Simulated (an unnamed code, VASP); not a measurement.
**SiO2: VASP beside the unnamed code**

Wanted: the spread between two codes on one cell, functional and k mesh.

Program: the unnamed code. Level of theory: plane waves, with VASP 6.6.1 beside it; dielectric response at LDA. Results are calculated unless marked as measured.

**1. Set-up**

The structure is trigonal, space group P3_121 (No. 152). Conventional cell: a = 4.913 Å, b = 4.913 Å, c = 5.405 Å, α = 90.00°, β = 90.00°, γ = 120.00°. Si has 4 O at 1.61 Å nearest. Nearest to O lie 2 Si at 1.61 Å. Farther neighbours and most contacts between anions are not listed.

**2. The unnamed code: dielectric response, LDA**

The unnamed code runs on its default PAW (the set named soft_2) files.

The response to a field tests empty states and converges slowly with the mesh.

File input.yaml:

```yaml
crystal:
  lattice:
    - [4.91299878, 0.0, 0.0]
    - [-2.45649939, 4.25478176, 0.0]
    - [0.0, 0.0, 5.405]
  atoms:
    - { symbol: Si, position: [0.465, 0.0, 0.333333333] }
    - { symbol: Si, position: [0.0, 0.465, 0.666666667] }
    - { symbol: Si, position: [0.535, 0.535, 0.0] }
    - { symbol: O, position: [0.415, 0.272, 0.213] }
    - { symbol: O, position: [0.728, 0.143, 0.546333333] }
    - { symbol: O, position: [0.857, 0.585, 0.879666667] }
    - { symbol: O, position: [0.272, 0.415, 0.787] }
    - { symbol: O, position: [0.143, 0.728, 0.453666667] }
    - { symbol: O, position: [0.585, 0.857, 0.120333333] }
hamiltonian:
  xc: lda
  pseudopotentials: { kind: paw }
kpoints:
  mp_grid: { grid: [5, 5, 4] }
scf:
  occupations: { method: fixed }
dielectric:
  method: response
```

On the command line:

```console
$ dft run input.yaml --threads 4 --pin off --max-ram 9216MiB --backend cpu --events-out ev --progress --plain --runs-dir out
```

Numbers of over 12 decimals in the logs are rounded to 6 here.

Output:

```text
Engine: dft, aarch64-unknown-linux-gnu
Pseudopotentials: kind: paw
Pseudopotential: Si, paw, valence charge 4, recommended cutoff 420 eV (normal), Si.paw
Pseudopotential: O, paw, valence charge 6, recommended cutoff 420 eV (normal), O.paw
Functional definition: SPW92
  exchange = slater_x
  correlation = pw_c
Crystal: 9 atoms, lattice volume = 112.985 Å³
Basis set: ecut = 420 eV, 2209 PW (Γ), exchange–correlation on 72×72×96 points (8 copies of the dense FFT grid, shifted against one another)
Bands: 33, of which v1, the nominal top of the filled ones, is band 24 counted from 1 (23 counted from 0)
Symmetry: 6 space group operations
k-points: 51 of 100 (irreducible under 1 space group operation, time reversal used)
Non-local potential: Si, projectors of the file, l = 0: 2, l = 1: 2, l = 2: 2
Non-local potential: O, projectors of the file, l = 0: 2, l = 1: 2, l = 2: 1
PAW form: soft (Blöchl's): semilocal exchange-correlation on the pseudo side does not see the compensation charge
PAW frozen core: Si, regenerated for the run's functional, and the local potential with it (the file was generated under x = pbe(κ = 0.804, μ = 0.219515), c = pbe(β = 0.066725))
PAW frozen core: O, regenerated for the run's functional, and the local potential with it (the file was generated under x = pbe(κ = 0.804, μ = 0.219515), c = pbe(β = 0.066725))
PAW one-centre angular grid: Si, 110 points (default); XC on 64 Gauss nodes
PAW one-centre angular grid: O, 110 points (default); XC on 64 Gauss nodes
Initial density: superposition of atomic densities (neutral atoms: chi_scale 0, normalization atom), corrected by the library's trained network
Initial wavefunctions: pseudopotential atomic-orbital guess
Functional: x = slater, c = lda
SCF iter   1: F=—  HF=-5168.188474 eV  |F-HF|=—  |Δ(HF+E_count)|=         —  Δρ=1.40e-2  dr2=1.98e-1  ethr=1.77e-3  ⟨swp⟩=5.0  Hψ=7722  notcnv=0  defer=325
preconditioner: auto → Resta (q_TF=auto, 2.366 Å⁻¹)  ε∞=3.1  [insulator: Δε(μ)=5.607 eV  Ē_g=16.587 eV  n_scr=22 (ndim 8)  ℏωp=24.2 eV  f_vac=0.112  ε∞_Penn≈3.1]
SCF iter   2: F=—  HF=-5168.132286 eV  |F-HF|=—  |Δ(HF+E_count)|=   5.62e-2  Δρ=3.69e-3  dr2=5.59e-3  ethr=4.12e-4  ⟨swp⟩=2.0  Hψ=3002  notcnv=0  defer=350
SCF iter   3: F=—  HF=-5168.130840 eV  |F-HF|=—  |Δ(HF+E_count)|=   1.45e-3  Δρ=1.72e-3  dr2=2.07e-3  ethr=1.17e-5  ⟨swp⟩=2.1  Hψ=2608  notcnv=0  defer=356
SCF iter   4: F=—  HF=-5168.130278 eV  |F-HF|=—  |Δ(HF+E_count)|=   5.61e-4  Δρ=1.54e-4  dr2=3.32e-5  ethr=4.31e-6  ⟨swp⟩=3.0  Hψ=2594  notcnv=0  defer=355
SCF iter   5: F=—  HF=-5168.130293 eV  |F-HF|=—  |Δ(HF+E_count)|=   1.48e-5  Δρ=2.56e-5  dr2=6.54e-7  ethr=6.92e-8  ⟨swp⟩=2.1  Hψ=2817  notcnv=0  defer=237
SCF iter   6: F=—  HF=-5168.130292 eV  |F-HF|=—  |Δ(HF+E_count)|=   8.57e-7  Δρ=5.05e-6  dr2=2.37e-8  ethr=1.36e-9  ⟨swp⟩=3.0  Hψ=2956  notcnv=0  defer=121
SCF iter   7: F=—  HF=-5168.130292 eV  |F-HF|=—  |Δ(HF+E_count)|=   2.82e-8  Δρ=8.96e-7  dr2=1.01e-9  ethr=4.93e-11  ⟨swp⟩=2.4  Hψ=2099  notcnv=0  defer=121
SCF iter   8: F=-5168.130292 eV  HF=-5168.130292 eV  |F-HF|=1.64e-11  |Δ(HF+E_count)|=  9.22e-10  Δρ=1.64e-7  dr2=2.99e-11  ethr=1.00e-12  ⟨swp⟩=12.2  Hψ=6987  notcnv=0
SCF 1 converged in 8 iterations: F = -5168.130292 eV  dr2 = 2.99e-11
  greatest PAW one-centre occupation: 0.857 electrons in one spin orbital (limit 2), on the O atom at site 7 (counted from 0), in its partial waves of l = 0
NSCF: frozen V_eff on 8 k-points
DFPT response loops at Γ: preconditioner auto → none (the input reference at scf.mixing.eps_inf says where Resta's filter doesn't serve); β = 0.50; Broyden in place of MSR1
SCF converged after 8 iterations
Free energy (F): -5168.130292 eV
Harris-Foulkes:  -5168.130292 eV  (|F-HF|=1.64e-11)
Internal energy: -5168.130292 eV  (E = F + TS)
E sigma→0 (E₀):  -5168.130292 eV
Fermi energy:    2.205722 eV
--- Per-component energies (eV) ---
  E_band       = -218.932229
  E_kinetic    = 1202.212041
  E_local      = -2956.383580  (includes V_loc(G=0)·N_el)
  E_nonlocal   = 376.744675
  E_hartree    = 1051.165616
  E_xc         = -602.551540
  E_vxc        = -705.159905  (∫ρ·V_xc dr)
  E_paw        = -2349.300139  (= ΣΔE_a)
  E_vpaw       = -238.692673  (= ΣTr[D̂ρ^β])
  E_aug_tail   = 0.015931  (compensation charges beyond the density's cutoff)
  E_ewald      = -1890.867818
  E_core_change = 0.834521  (= ΣΔE_core)
  E_smearing   = -0.000000  (= −TS)
  E_closure    = -0.000000  (closes the sum)
  Σ components = -5168.130292   (vs F -5168.130292, Δ=0.00e0)
--- Band table (eV; the first three rows and the last of 51) ---
  k-point 0: bands = [... 20 lower, 1.2057, 1.5297, 1.9235, 1.9235, 7.9714, 11.2704, 11.2704, 11.6660, ... 5 higher]
  k-point 1: bands = [... 20 lower, 1.1456, 1.6839, 1.9967, 2.1402, 8.5660, 10.9006, 11.2684, 11.3641, ... 5 higher]
  k-point 2: bands = [... 20 lower, 1.0189, 2.0126, 2.0126, 2.1218, 9.8814, 9.8814, 11.0217, 11.7015, ... 5 higher]
  k-point 50: bands = [... 20 lower, 1.2604, 1.4194, 1.8341, 2.1093, 9.8605, 11.2521, 11.5528, 11.8692, ... 5 higher]
--- Dielectric response (ions clamped): 2 representative field directions + reference, on 51 of 100 k-points (Σ response iterations 17) ---
  k mesh reduced under 1 symmetry operation, with k and −k counted as one. Each operation leaves every solved perturbation unchanged. A smaller set is not considered because the run solves the response to a homogeneous field
  ε∞ (high-frequency dielectric tensor):
        2.487515     0.000000     0.000000
        0.000000     2.487515     0.000000
        0.000000     0.000000     2.511166
  Born effective charges Z* (e; rows j = field, columns β = displacement):
    site 0:
         3.00687    0.00000    0.00000
        -0.00000    3.67424    0.28524
         0.00000   -0.25329    3.46389
    site 1:
         3.50740    0.28898   -0.24702
         0.28898    3.17372   -0.14262
         0.21935    0.12664    3.46389
    site 2:
         3.50740   -0.28898    0.24702
        -0.28898    3.17372   -0.14262
        -0.21935    0.12664    3.46389
    site 3:
        -1.30686    0.52211   -0.33792
         0.45065   -2.03370    0.72824
        -0.26023    0.76825   -1.73195
    site 4:
        -1.43077   -0.52219   -0.46172
        -0.59365   -1.90978   -0.65677
        -0.53521   -0.60949   -1.73195
    site 5:
        -2.27321    0.10727    0.79964
         0.03581   -1.06735   -0.07148
         0.79544   -0.15876   -1.73195
    site 6:
        -2.27321   -0.10727   -0.79964
        -0.03581   -1.06735   -0.07148
        -0.79544   -0.15876   -1.73195
    site 7:
        -1.30686   -0.52211    0.33792
        -0.45065   -2.03370    0.72824
         0.26023    0.76825   -1.73195
    site 8:
        -1.43077    0.52219    0.46172
         0.59365   -1.90978   -0.65677
         0.53521   -0.60949   -1.73195
  Z* charge neutrality: 9.215e-6 e pre-enforcement
  k-mesh period / interband length: 21.6 Å / 0.97 Å = 22.34 at k = (0.0000, 0.0000, 0.0000), direct gap 6.048 eV — 14 or more, which is no proof of convergence
```

It took 31 s on 4 threads of Arm Neoverse V1, shared host; peak memory 0.9 GiB; 2 min of CPU time.

Reading the cycles: dr2 is the Hartree energy of the density residual (eV), the measure of convergence; HF is the Harris–Foulkes estimate of the energy, which meets the free energy F at convergence.

(Continued in part 2 of 2.)

[Lines on the potential files, build, host, timing and source positions are cut from VASP's logs without a mark.]

[Logs are printed without paths, hosts, clocks, repeated set-up lines and the standing remarks that a program may print on its own settings, such as how far it seeks lower states.]

[Hosts, paths, dates, database ids (printed as entryN), source tags and the programs' standing remarks are cut or masked in the printed files.]
